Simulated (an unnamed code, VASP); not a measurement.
**ZnSe (Stilleite) in two plane-wave programs**

Aim: how closely do two programs agree when they are given the same cell, functional and k mesh?

Method: plane waves, with VASP 6.6.1 beside it; single point at r2SCAN, in the unnamed code.

## Step 1: Starting point

It takes space group Cm (No. 8, monoclinic). The conventional cell has a = 6.941 Å, b = 4.008 Å, c = 4.008 Å, α = 90.00°, β = 125.26°, γ = 90.00°. Nearest to Zn lie 4 Se at 2.42 to 2.49 Å. Se has 4 Zn at 2.42 to 2.49 Å nearest. Farther neighbours and most contacts between anions are not listed. That group holds within 0.01 Å; judged at 0.001 Å it is P1 (No. 1).

Structure file:

```xyz
2
Lattice="0.0000 2.8338 2.8338 2.8338 0.0000 2.8338 2.8338 2.8338 0.0000" Properties=species:S:1:pos:R:3 pbc="T T T"
Zn    0.0034   -0.0056    0.0047
Se    1.4147    1.4131    1.3663
```

## Step 2: VASP: single point, r2SCAN

A single point gives forces, pressure and levels at one fixed geometry, so differences don't come from the geometry; what else differs is listed under the comparison.

Lines of VASP's logs that name or quote its potential files are left out.

INCAR reads:

```
SYSTEM = ZnSe
PREC = Accurate
ENCUT = 400
EDIFF = 1E-06
NELM = 100
ISMEAR = -1
SIGMA = 0.2
LREAL = .FALSE.
ALGO = Normal
METAGGA = R2SCAN
LASPH = .TRUE.
NBANDS = 15
LORBIT = 11
LWAVE = .FALSE.
LCHARG = .FALSE.
KPAR = 2
ISIF = 2
```

POSCAR reads:

```
ZnSe
1.0
    0.0000000000      2.8338000000      2.8338000000
    2.8338000000      0.0000000000      2.8338000000
    2.8338000000      2.8338000000      0.0000000000
Zn Se
1 1
Direct
   -0.0007710000      0.0024180000     -0.0012080000
    0.2407990000      0.2413540000      0.2578680000
```

KPOINTS reads:

```
Automatic mesh
0
Gamma
8 8 8
0 0 0
```

The projector-augmented-wave data sets are Zn and Se (PBE family, release 64).

Run with:

```sh
mpirun -np 2 vasp_std
```

Numbers of over 12 decimals in the logs are rounded to 6 here.

Log:

```text
[banner, memory and clock lines left out]
running    2 mpi-ranks, on    1 nodes
 distrk:  each k-point on    1 cores,    2 groups
 distr:  one band on    1 cores,    1 groups

 POSCAR found type information on POSCAR ZnSe
 POSCAR found :  2 types and       2 ions
|                                                                             |
|               ----> ADVICE to this user running VASP <----                  |
|                                                                             |
|     You enforced a specific xc type in the INCAR file but a different       |
|     [... a line on the potential file left out ...]
|     I HOPE YOU KNOW WHAT YOU ARE DOING!                                     |
|                                                                             |

 LDA part: xc-table for (None), standard interpolation
 POSCAR, INCAR and KPOINTS ok, starting setup
 FFT: planning ... GRIDC
 FFT: planning ... GRID_SOFT
 FFT: planning ... GRID
 WAVECAR not read
 entering main loop
       N       E                     dE             d eps       ncg     rms          rms(c)
DAV:   1     0.581326226407E+02    0.58133E+02   -0.78140E+03  7808   0.116E+03
DAV:   2    -0.229346155215E+02   -0.81067E+02   -0.76940E+02  8941   0.234E+02
DAV:   3    -0.276424922633E+02   -0.47079E+01   -0.46919E+01  9319   0.598E+01
DAV:   4    -0.276758729825E+02   -0.33381E-01   -0.33378E-01  9585   0.549E+00
DAV:   5    -0.276760222211E+02   -0.14924E-03   -0.14924E-03  9718   0.322E-01    0.505E+00
DAV:   6    -0.249080123395E+02    0.27680E+01   -0.13877E+00  8752   0.341E+01    0.471E+00
DAV:   7    -0.248783609301E+02    0.29651E-01   -0.30698E-01  9704   0.915E+00    0.222E+00
DAV:   8    -0.248923147222E+02   -0.13954E-01   -0.35025E-02  9592   0.180E+00    0.538E-01
DAV:   9    -0.248941363760E+02   -0.18217E-02   -0.42854E-03 10313   0.152E+00    0.870E-02
DAV:  10    -0.248942549944E+02   -0.11862E-03   -0.94966E-04  9012   0.427E-01    0.543E-02
DAV:  11    -0.248942307311E+02    0.24263E-04   -0.35470E-04 10439   0.420E-01    0.422E-02
DAV:  12    -0.248942183254E+02    0.12406E-04   -0.10188E-04  9445   0.248E-01    0.764E-03
DAV:  13    -0.248942253396E+02   -0.70141E-05   -0.11263E-05 10369   0.649E-02    0.440E-03
DAV:  14    -0.248942242647E+02    0.10748E-05   -0.25667E-06  6778   0.301E-02    0.795E-04
DAV:  15    -0.248942252683E+02   -0.10036E-05   -0.14142E-07  4131   0.796E-03    0.290E-04
DAV:  16    -0.248942250818E+02    0.18651E-06   -0.64129E-08  4089   0.411E-03
   1 F= -.24894225E+02 E0= -.24893980E+02  d E =-.490449E-03
```

Parts of OUTCAR (step 2):

```text
ion  position               nearest neighbor table
   1  0.999  0.002  0.999-   2 2.42   2 2.42   2 2.48   2 2.49
   2  0.241  0.241  0.258-   1 2.42   1 2.42   1 2.48   1 2.49

  LATTYP: Found a face centered cubic cell.
 ALAT       =     5.6676000000

 Subroutine GETGRP returns: Found  1 space group operations
 (whereof  1 operations were pure point group operations)

The static configuration has the point symmetry C_1 .

 Found    260 irreducible k-points:

   k-points           NKPTS =    260   k-points in BZ     NKDIM =    260   number of bands    NBANDS=     15

   dimension x,y,z NGX =    28 NGY =   28 NGZ =   28
   dimension x,y,z NGXF=    56 NGYF=   56 NGZF=   56

   ENCUT  =  400.0 eV  29.40 Ry    5.42 a.u.   6.54  6.54  6.54*2*pi/ulx,y,z

   NELECT =      18.0000    total number of electrons

 k-points in reciprocal lattice and weights: Automatic mesh
   0.00000000  0.00000000  0.00000000       0.002
   0.12500000  0.00000000  0.00000000       0.004
   0.00000000  0.12500000  0.00000000       0.004
   0.00000000  0.00000000  0.12500000       0.004
   0.12500000  0.12500000  0.12500000       0.004
   0.25000000  0.00000000  0.00000000       0.004
   0.00000000  0.25000000  0.00000000       0.004
   0.00000000  0.00000000  0.25000000       0.004
   0.25000000  0.25000000  0.25000000       0.004
[...]
0.25000000 -0.25000000  0.50000000       0.004
   0.50000000  0.25000000 -0.25000000       0.004

 average (electrostatic) potential at core
       1 -42.6597       2 -60.4170

 E-fermi :   2.5342

 k-point     1 :       0.0000    0.0000    0.0000
  band No.  band energies     occupation
    ...
      5      -4.9898      2.00000
      6      -4.9891      2.00000
      7       1.2294      1.99707
      8       1.3019      1.99579
      9       1.3560      1.99449
     10       3.1656      0.08165
     11       7.5792      0.00000
     12       7.6111      0.00000
     13       7.6635      0.00000
     14      11.8820      0.00000
    ...

 k-point     2 :       0.1250    0.0000    0.0000
  band No.  band energies     occupation
    ...
      5      -4.9906      2.00000
      6      -4.9895      2.00000
      7       0.0810      1.99999
      8       1.0757      1.99864
      9       1.1843      1.99766
     10       4.0775      0.00089
     11       7.5212      0.00000
     12       7.8346      0.00000
     13       7.9332      0.00000
     14      12.5369      0.00000
    ...

 k-point     3 :       0.0000    0.1250    0.0000
  band No.  band energies     occupation
    ...
      5      -4.9905      2.00000
      6      -4.9894      2.00000
      7       0.0920      1.99999
      8       1.0780      1.99862
      9       1.1745      1.99777
     10       4.0737      0.00091
     11       7.5198      0.00000
     12       7.8371      0.00000
     13       7.9274      0.00000
     14      12.5455      0.00000
    ...

  Total       -0.0594367     -0.0578820     -0.0808749      0.2955499      0.0307612     -0.0100649
  in kB       -2.0923190     -2.0375898     -2.8469939     10.4040848      1.0828701     -0.3543091
  external PRESSURE =      -2.3256342 kB  Pullay stress =       0.0000000 kB

  energy-cutoff  :      400.00
  volume of cell :       45.51
      direct lattice vectors                 reciprocal lattice vectors
     0.000000000  2.833800000  2.833800000    -0.176441527  0.176441527  0.176441527
     2.833800000  0.000000000  2.833800000     0.176441527 -0.176441527  0.176441527
     2.833800000  2.833800000  0.000000000     0.176441527  0.176441527 -0.176441527

 POSITION                                       TOTAL-FORCE (eV/Angst)
 -----------------------------------------------------------------------------------
      2.83723      5.66199      2.83847        -0.025861     -0.000631     -0.297698
      1.41470      1.41312      1.36633         0.025861      0.000631      0.297698
 -----------------------------------------------------------------------------------
    total drift:                                0.006291     -0.008938      0.008661

  FREE ENERGIE OF THE ION-ELECTRON SYSTEM (eV)
  ---------------------------------------------------
  free  energy   TOTEN  =       -24.8942250818 eV

  energy  without entropy=      -24.8937346330  energy(sigma->0) =      -24.89397986

 total charge
# of ion       s       p       d       tot
------------------------------------------
    1        0.512   0.444   9.802  10.758
    2        1.430   2.484   0.030   3.944
--------------------------------------------------
tot          1.943   2.928   9.832  14.702

[... 3 further parts left out ...]
```

Spin-orbit coupling is off here; it would split degenerate levels, and it lifts a valence top of Se p states by about 0.1 eV.

## Step 3: unnamed code: single point, r2SCAN

The unnamed code runs on its default PAW (the set named soft_2) files.

The same cell, functional, mesh and smearing now go to the unnamed code, which takes its cutoff from its data sets.

input.yaml reads:

```yaml
crystal:
  lattice:
    - [0.0, 2.8338, 2.8338]
    - [2.8338, 0.0, 2.8338]
    - [2.8338, 2.8338, 0.0]
  atoms:
    - { symbol: Zn, position: [-0.000771, 0.002418, -0.001208] }
    - { symbol: Se, position: [0.240799, 0.241354, 0.257868] }
hamiltonian:
  xc: r2scan
  pseudopotentials: { kind: paw }
kpoints:
  mp_grid: { grid: [8, 8, 8] }
scf:
  occupations: { method: fermi_dirac, width: 0.2 }
  n_extra_bands: 4
output:
  forces: true
  stress: true
  eigenvalues: true
```

Run with:

```sh
dft run input.yaml --threads 2 --pin off --max-ram 4608MiB --backend cpu --events-out ev --progress --plain --runs-dir out
```

Log:

```text
scf.n_extra_bands = 4 over 14 filled bands (N_el = 28.0): the run solves 18 bands
Engine: dft, aarch64-unknown-linux-gnu
Pseudopotentials: kind: paw
Pseudopotential: Zn, paw, valence charge 12, recommended cutoff 500 eV (meta_gga), Zn.paw
Pseudopotential: Se, paw, valence charge 16, recommended cutoff 500 eV (meta_gga), Se.paw
Functional definition: r2SCAN
  parameter k0 = 0.174
  parameter k1 = 0.065
  parameter a1 = 4.9479
  exchange = r2scan_x(k0 = k0, k1 = k1, a1 = a1)
  correlation = r2scan_c
Crystal: 2 atoms, lattice volume = 45.513 Å³
Basis set: ecut = 500 eV, 1139 PW (Γ), exchange–correlation on 120×120×120 points (64 copies of the dense FFT grid, shifted against one another)
Bands: 18, of which v1, the nominal top of the filled ones, is band 14 counted from 1 (13 counted from 0)
Symmetry: 1 space group operations
Space group: P1 (ITA 1), of the structure as read, at distance tolerance 3.6e-5 Å
k-points: 260 of 512 (time reversal used)
Non-local potential: Zn, projectors of the file, l = 0: 2, l = 1: 2, l = 2: 3, l = 3: 1
Non-local potential: Se, projectors of the file, l = 0: 2, l = 1: 2, l = 2: 3, l = 3: 1
PAW form: soft (Blöchl's): semilocal exchange-correlation on the pseudo side does not see the compensation charge
PAW frozen core: Zn, regenerated for the run's functional (the file was generated under x = pbe(κ = 0.804, μ = 0.219515), c = pbe(β = 0.066725))
PAW frozen core: Se, regenerated for the run's functional (the file was generated under x = pbe(κ = 0.804, μ = 0.219515), c = pbe(β = 0.066725))
PAW one-centre angular grid: Zn, 590 points (default); XC on 261 of its mesh's 2673 points in the sphere
PAW one-centre angular grid: Se, 590 points (default); XC on 160 Gauss nodes
Initial density: superposition of atomic densities (neutral atoms: chi_scale 0, normalization atom), corrected by the library's trained network
Initial wavefunctions: pseudopotential atomic-orbital guess
Functional: x = r2scan, c = r2scan; τ floored in thin density (d = 2e-4 eV/Å³)
SCF iter   1: F=—  HF=-8805.493801 eV  |F-HF|=—  |Δ(HF+E_count)|=         —  Δρ=1.40e-2  dr2=4.16e-2  dr2_τ=5.65e-3  ethr=1.77e-3  ⟨swp⟩=5.0  Hψ=23699  notcnv=0
preconditioner: auto → none  [insulator: Δε(μ)=1.799 eV  Ē_g=12.737 eV  σ=0.200 eV  W_gap=0.96  n_scr=14 (ndim 8)  ℏωp=23.4 eV  f_vac=0.115  D(μ)=0.00/eV (n_scr^D=0)  ε∞_Penn≈4.4]
SCF iter   2: F=—  HF=-8805.493628 eV  |F-HF|=—  |Δ(HF+E_count)|=   1.73e-4  Δρ=3.22e-3  dr2=5.42e-3  dr2_τ=1.92e-4  ethr=1.48e-4  ⟨swp⟩=2.0  Hψ=9864  notcnv=0
SCF iter   3: F=—  HF=-8805.490075 eV  |F-HF|=—  |Δ(HF+E_count)|=   3.55e-3  Δρ=2.69e-3  dr2=1.38e-3  dr2_τ=1.16e-5  ethr=1.93e-5  ⟨swp⟩=2.0  Hψ=6760  notcnv=0
SCF iter   4: F=—  HF=-8805.490257 eV  |F-HF|=—  |Δ(HF+E_count)|=   1.82e-4  Δρ=5.36e-4  dr2=7.81e-5  dr2_τ=3.84e-6  ethr=4.92e-6  ⟨swp⟩=2.0  Hψ=8823  notcnv=0
SCF iter   5: F=—  HF=-8805.490248 eV  |F-HF|=—  |Δ(HF+E_count)|=   9.48e-6  Δρ=4.08e-5  dr2=5.05e-7  dr2_τ=1.76e-8  ethr=2.79e-7  ⟨swp⟩=2.0  Hψ=8320  notcnv=0
SCF iter   6: F=—  HF=-8805.490248 eV  |F-HF|=—  |Δ(HF+E_count)|=   8.12e-9  Δρ=3.40e-5  dr2=4.32e-7  dr2_τ=5.34e-9  ethr=3.57e-10  ⟨swp⟩=6.5  Hψ=23838  notcnv=0
SCF iter   7: F=-8805.490247 eV  HF=-8805.490247 eV  |F-HF|=7.18e-9  |Δ(HF+E_count)|=   3.76e-8  Δρ=1.07e-5  dr2=3.87e-8  dr2_τ=1.23e-10  ethr=3.57e-10  ⟨swp⟩=3.1  Hψ=17429  notcnv=0
SCF 1 converged in 7 iterations: F = -8805.490247 eV  dr2 = 3.87e-8
  greatest PAW one-centre occupation: 1.000 electrons in one spin orbital (limit 2), on the Se atom at site 1 (counted from 0), in its partial waves of l = 2
SCF converged after 7 iterations
Free energy (F): -8805.490247 eV
Harris-Foulkes:  -8805.490247 eV  (|F-HF|=7.18e-9)
Internal energy: -8805.489755 eV  (E = F + TS)
E sigma→0 (E₀):  -8805.490001 eV
Entropy (-TS):   -0.000492 eV (-0.246 meV/atom)
Fermi energy:    7.700231 eV
--- Per-component energies (eV) ---
  E_band       = -399.790834
  E_kinetic    = 249.549443
  E_local      = -4398.593743  (includes V_loc(G=0)·N_el)
  E_nonlocal   = 22.935218
  E_hartree    = 2040.806722
  E_xc         = -222.222477
  E_vxc        = -159.273265  (∫ρ·V_xc dr)
  E_paw        = -3775.466274  (= ΣΔE_a)
  E_vpaw       = -204.089698  (= ΣTr[D̂ρ^β])
  E_aug_tail   = -0.000235  (compensation charges beyond the density's cutoff)
  E_vtau       = 8.077194  (kinetic-family band-sum trace: ∫τ·v_τ [+ j·A + Jᵃ·Aᵃ] dr)
  E_ewald      = -2720.551020
  E_core_change = -1.947389  (= ΣΔE_core)
  E_smearing   = -0.000492  (= −TS)
  E_closure    = -0.000000  (closes the sum)
  Σ components = -8805.490247   (vs F -8805.490247, Δ=0.00e0)
--- Forces (eV/Å), atoms counted from 1 ---
  atom   1  Zn    -0.02909406     0.00379178    -0.30160019
  atom   2  Se     0.02909521    -0.00379457     0.30159557
  max |Σ_I F_I| component: 4.62e-6 eV/Å
--- Stress (GPa, compression-positive) ---
        0.037399       1.024340      -0.013060
        1.024340       0.038146       0.098516
       -0.013060       0.098516      -0.040419
  P = ⅓ Tr σ = 0.0117 GPa (0.117 kbar)
--- Band table (eV; the first three rows and the last of 260) ---
  k-point 0: bands = [... 10 lower, 0.1708, 6.3979, 6.4693, 6.5224, 8.3306, 12.7527, 12.7847, 12.8371]
  k-point 1: bands = [... 10 lower, 0.1689, 5.1726, 6.2790, 6.3709, 9.2617, 12.7300, 13.0039, 13.1046]
  k-point 2: bands = [... 10 lower, 0.1703, 3.3860, 5.9246, 6.0460, 9.7749, 13.3516, 13.5027, 13.6090]
  k-point 259: bands = [... 10 lower, 0.3233, 1.0857, 5.4980, 5.6462, 9.5765, 13.2485, 13.5088, 15.5610]
```

Wall time 40 s (2 threads of Arm Neoverse N1, shared host); peak memory 0.63 GiB; 79 s of CPU time.

The column dr2 measures how far the density is from self-consistency, as an energy; F and HF (Harris–Foulkes) agree once it is small.

The run ends at a pressure of 0.01 GPa, with forces up to 0.30 eV/Å.

## Step 4: Differences

Known differences besides the PAW data sets themselves: VASP keeps PBE cores, the unnamed code makes them for the functional; the data sets hold 28 valence electrons in the unnamed code (default PAW (the set named soft_2) files) and 18 in VASP; the cutoff is 500 eV in the unnamed code and 400 eV in VASP. Total energies have different zeros and are not compared.

Compared:

```csv
quantity,unnamed code,VASP,difference
pressure (GPa),0.01,-0.23,+0.24
gap on the k mesh (eV),1.808,1.810,-0.001
```

Forces (eV/Å; atoms numbered as in POSCAR):

```csv
atom,"unnamed code x, y, z","VASP x, y, z"
Zn1,"-0.029, 0.004, -0.302","-0.026, -0.001, -0.298"
Se2,"0.029, -0.004, 0.302","0.026, 0.001, 0.298"
```

The forces differ by 3.9 meV/Å r.m.s., which is 2.2 % of the r.m.s. force of 0.17 eV/Å (both taken over all components).

## Step 5: Looking for the cause

An all-electron run, which needs no data sets, serves as referee.

```csv
run,r.m.s. force difference (meV/Å)
as above,3.9
The unnamed code's all-electron LAPW method,4.2
```

The further unnamed-code run took 2.8 min on 2 threads of Arm Neoverse N1, shared host.

## Step 6: What came out

| Item | Value |
| --- | --- |
| r.m.s. force difference (single point, r2SCAN) | 3.9 meV/Å |

**Reading.** The r.m.s. force difference is 3.9 meV/Å (single point, r2SCAN), within the 12 meV/Å picked in this series as the mark of a large difference. For single point, r2SCAN: no further run halves the r.m.s. force difference; only the unnamed code's side was varied. The all-electron run, which needs no data set, lies 4.2 meV/Å from VASP, against 3.9 for the unnamed code's PAW result. Differences of this kind measure data sets and numerical settings, not the functional's error against experiment.

[Lines on the potential files, build, host, timing and source positions are cut from VASP's logs without a mark.]

[Logs are printed without paths, hosts, clocks, repeated set-up lines and the standing remarks that a program may print on its own settings, such as how far it seeks lower states.]

[Hosts, paths, dates, database ids (printed as entryN), source tags and the programs' standing remarks are cut or masked in the printed files.]
